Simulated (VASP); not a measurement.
# PIr2 (Fm-3m) in VASP: a series of runs, part 2 of 2

VASP 6.6.1. Earlier steps stand in the parts before.

**4. Single point, PBEsol**

This run uses another cell than the first one, of 14.13 Å³/atom, 1.064 times its volume.

Contents of INCAR:

```
SYSTEM = PIr2
  PREC = Accurate
  ENCUT = 520
  EDIFF = 1E-6
  ISMEAR = 0
  SIGMA = 0.1
  LREAL = .False.
  LASPH = .True.
  NELM = 80
  ALGO = Normal
  ISIF = 2
  LWAVE = .False.
  LCHARG = .False.
  GGA = PS
  NBANDS = 18
```

Contents of KPOINTS:

```
regular mesh
0
Gamma
  9 9 9
  0 0 0
```

Contents of POSCAR:

```
PIr2
1.0
    0.0000000000      2.7675000000      2.7675000000
    2.7675000000      0.0000000000      2.7675000000
    2.7675000000      2.7675000000      0.0000000000
P Ir
1 2
Direct
    0.0000000000      0.0000000000      0.0000000000
    0.2500000000      0.2500000000      0.2500000000
    0.7500000000      0.7500000000      0.7500000000
```

Potentials or basis: VASP PAW PBE potentials, release 64 (P, Ir).

On the command line:

```console
cat potpaw_PBE.64/P/POTCAR potpaw_PBE.64/Ir/POTCAR > POTCAR
mpirun -np 1 vasp_std > vasp.out
```

OUTCAR:

```text
SYSTEM = PIr2
   PREC = Accurate
   ENCUT = 520
   EDIFF = 1E-6
   ISMEAR = 0
   LREAL = .False.
   LASPH = .True.
   NELM = 80
   ISIF = 2
   GGA = PS

 ion  position               nearest neighbor table
   1  0.000  0.000  0.000-   3 2.40   3 2.40   3 2.40   2 2.40   3 2.40   2 2.40   2 2.40   2 2.40

   2  0.250  0.250  0.250-   1 2.40   1 2.40   1 2.40   1 2.40   3 2.77   3 2.77   3 2.77   3 2.77
                             3 2.77   3 2.77
   3  0.750  0.750  0.750-   1 2.40   1 2.40   1 2.40   1 2.40   2 2.77   2 2.77   2 2.77   2 2.77
                             2 2.77   2 2.77

  LATTYP: Found a face centered cubic cell.
 ALAT       =     5.5350000000

  Lattice vectors:

 A1 = (   0.0000000000,   2.7675000000,   2.7675000000)
 A2 = (   2.7675000000,   0.0000000000,   2.7675000000)
 A3 = (   2.7675000000,   2.7675000000,   0.0000000000)

Analysis of symmetry for initial positions (statically):
=====================================================================
 Subroutine PRICEL returns:
 Original cell was already a primitive cell.

 Routine SETGRP: Setting up the symmetry group for a
 face centered cubic supercell.

 Subroutine GETGRP returns: Found 48 space group operations
 (whereof 48 operations were pure point group operations)
 out of a pool of 48 trial point group operations.

The static configuration has the point symmetry O_h .

Analysis of symmetry for dynamics (positions and initial velocities):
=====================================================================
 Subroutine PRICEL returns:
 Original cell was already a primitive cell.

 Routine SETGRP: Setting up the symmetry group for a
 face centered cubic supercell.

 Subroutine GETGRP returns: Found 48 space group operations
 (whereof 48 operations were pure point group operations)
 out of a pool of 48 trial point group operations.

The dynamic configuration has the point symmetry O_h .

 Subroutine INISYM returns: Found 48 space group operations
 (whereof 48 operations are pure point group operations),
 and found     1 'primitive' translations

[... 117 lines left out ...]
  volume/ion in A,a.u.               =      14.13        95.36
  Fermi-wavevector in a.u.,A,eV,Ry     =   1.335221  2.523202 24.256672  1.782815
  Thomas-Fermi vector in A             =   2.463942
   LORBIT       =      0    0 simple, 1 ext, 2 COOP (PROOUT), +10 PAW based schemes
   GGA     = PS    functional components
   LHFCALC =     F    Hartree Fock is set to
   AEXX    =    0.0000 exact exchange contribution
   IVDW    =     0    specifies the selected vdW correction
   LEPSILON=     F    determine dielectric tensor
   LRPA    =     F    only Hartree local field effects (RPA)
 non-spin polarized calculation
 Gauss-broadening in eV      SIGMA  =   0.10
  energy-cutoff  :      520.00
  volume of cell :       42.39
 maximum number of plane-waves:      1157
 NGX is ok and might be reduce to    30
   NGX = 15   NGY = 15   NGZ = 15

 number of electron      23.0000001 magnetization

 Free energy of the ion-electron system (eV)
  ---------------------------------------------------
  ext. energy  EPLUGINS =         0.00000000
  ---------------------------------------------------
  free energy    TOTEN  =       -26.72190512 eV

  energy without entropy =      -26.71769740  energy(sigma->0) =      -26.71980126

 E-fermi :   9.7892     XC(G=0): -13.0882

 val. band max:        9.7789952871   @ k =  -0.1111   0.1111   0.0000
 cond. band min:       9.8773280965   @ k =   0.3333   0.1111   0.0000
 fundamental gap:      0.0983328094
 Fermi energy:         9.7891904487

 k-point     1 :       0.0000    0.0000    0.0000
  band No.  band energies     occupation
      1      -4.6925      2.00000
      2       2.2117      2.00000
      3       2.2117      2.00000
      4       2.2117      2.00000
      5       3.8572      2.00000
      6       3.8572      2.00000
[... 481 lines left out ...]
      5       4.6344      2.00000
      6       4.7040      2.00000
[... 10 lines left out ...]
     17      18.4693      0.00000
     18      19.6121      0.00000

 [... further k-points ...]

------------------------ aborting loop because EDIFF is reached ----------------------------------------

  FORCE on cell =-STRESS in cart. coord.  units (eV):
  Direction    XX          YY          ZZ          XY          YZ          ZX
  --------------------------------------------------------------------------------------
  -------------------------------------------------------------------------------------
  Total        0.2190877      0.2190877      0.2190877     -0.0000000      0.0000000     -0.0000000
  in kB        8.2801021      8.2801021      8.2801021     -0.0000000      0.0000000     -0.0000000
  external PRESSURE =       8.2801021 kB  Pullay stress =       0.0000000 kB

 VOLUME and BASIS-vectors are now :
 -----------------------------------------------------------------------------
  energy-cutoff  :      520.00
  volume of cell :       42.39
      direct lattice vectors                 reciprocal lattice vectors
     0.000000000  2.767500000  2.767500000    -0.180668473  0.180668473  0.180668473
     2.767500000  0.000000000  2.767500000     0.180668473 -0.180668473  0.180668473
     2.767500000  2.767500000  0.000000000     0.180668473  0.180668473 -0.180668473

 POSITION                                       TOTAL-FORCE (eV/Angst)
 -----------------------------------------------------------------------------------
      0.00000      0.00000      0.00000        -0.000000     -0.000000     -0.000000
      1.38375      1.38375      1.38375         0.000000      0.000000     -0.000000
      4.15125      4.15125      4.15125         0.000000      0.000000      0.000000
 -----------------------------------------------------------------------------------
    total drift:                               -0.000000      0.000000      0.000000

  FREE ENERGIE OF THE ION-ELECTRON SYSTEM (eV)
  ---------------------------------------------------
  free  energy   TOTEN  =       -26.7219051167 eV

  energy  without entropy=      -26.7176974038  energy(sigma->0) =      -26.71980126
```

OSZICAR:

```text
N       E                     dE             d eps       ncg     rms          rms(c)
DAV:   1     0.186719743179E+03    0.18672E+03   -0.10315E+04  1260   0.119E+03
DAV:   2    -0.179424717649E+02   -0.20466E+03   -0.19379E+03  1260   0.336E+02
DAV:   3    -0.277009657114E+02   -0.97585E+01   -0.95397E+01  1680   0.774E+01
DAV:   4    -0.278686031331E+02   -0.16764E+00   -0.16723E+00  1464   0.101E+01
DAV:   5    -0.278721881633E+02   -0.35850E-02   -0.35845E-02  1626   0.146E+00    0.251E+01
DAV:   6    -0.268410360473E+02    0.10312E+01   -0.26497E+00  1650   0.185E+01    0.944E+00
DAV:   7    -0.267508443348E+02    0.90192E-01   -0.10502E-01  1330   0.255E+00    0.480E+00
DAV:   8    -0.267227782404E+02    0.28066E-01   -0.37496E-02  1412   0.104E+00    0.714E-01
DAV:   9    -0.267220302134E+02    0.74803E-03   -0.32383E-03  1378   0.423E-01    0.389E-01
DAV:  10    -0.267219248640E+02    0.10535E-03   -0.50465E-04  1572   0.230E-01    0.820E-02
DAV:  11    -0.267219065050E+02    0.18359E-04   -0.35307E-05  1510   0.530E-02    0.317E-02
DAV:  12    -0.267219051802E+02    0.13248E-05   -0.52857E-06  1450   0.130E-02    0.212E-03
DAV:  13    -0.267219051167E+02    0.63430E-07   -0.31823E-07   674   0.495E-03
   1 F= -.26721905E+02 E0= -.26719801E+02  d E =-.420771E-02
```

stdout:

```text
POSCAR found type information on POSCAR P Ir
 POSCAR found :  2 types and       3 ions
 scaLAPACK will be used
 -----------------------------------------------------------------------------
|                                                                             |
|                                                                             |
|     You enforced a specific xc type in the INCAR file but a different       |
|     I HOPE YOU KNOW WHAT YOU ARE DOING!                                     |
|                                                                             |
 -----------------------------------------------------------------------------

 LDA part: xc-table for (Slater+PW92), standard interpolation
 POSCAR, INCAR and KPOINTS ok, starting setup
 FFT: planning ... GRIDC
 FFT: planning ... GRID_SOFT
 FFT: planning ... GRID
 WAVECAR not read
 entering main loop
```

Wall time 48 s (1 thread of AMD EPYC 7R13, shared host); peak memory 0.16 GiB.

What came out:

```yaml
Free_energy: -26.7219 eV
Pressure: 0.8 GPa
Band_gap_on_the_k_mesh: none (metal or under the smearing width)
```

Levels at points of the mesh, in eV from the Fermi level:
```csv
k point,band 8,band 9,band 10,band 11,band 12,band 13,band 14,band 15,band 16,band 17
"(0.00, 0.00, 0.00)",-0.50,-0.50,0.47,1.67,1.67,4.49,4.49,4.49,5.01,5.01
```

Caveat: the PAW data sets were made with another functional, which shifts forces and pressure a little. The run has no spin-orbit coupling, so splittings on Ir are missing.

**5. The runs side by side**

```tsv
cell	gap on the mesh (eV)	pressure (GPa)
Fm-3m, 13.28 Å³/atom	none	23.2
Fm-3m, 13.71 Å³/atom	none	11.0
Fm-3m, 14.13 Å³/atom	none	0.8
```

Alike in all rows: task single point; level PBEsol; potentials or basis VASP PAW PBE potentials, release 64 (P, Ir); no spin polarisation; k mesh 9 × 9 × 9; cutoff (eV) 520; smearing gaussian 0.1 eV.

Every run on the cell as given and a fine mesh finds a metal.

Caveats: the PAW data sets were made with another functional, which shifts forces and pressure a little (some runs); so large a pressure means that the cell lies far from this level's equilibrium, or that cutoff or potentials fall short (some runs); the potentials were made for another functional, which shifts forces and pressure (some runs).

Absolute energies hang on the potentials; compare differences alone.
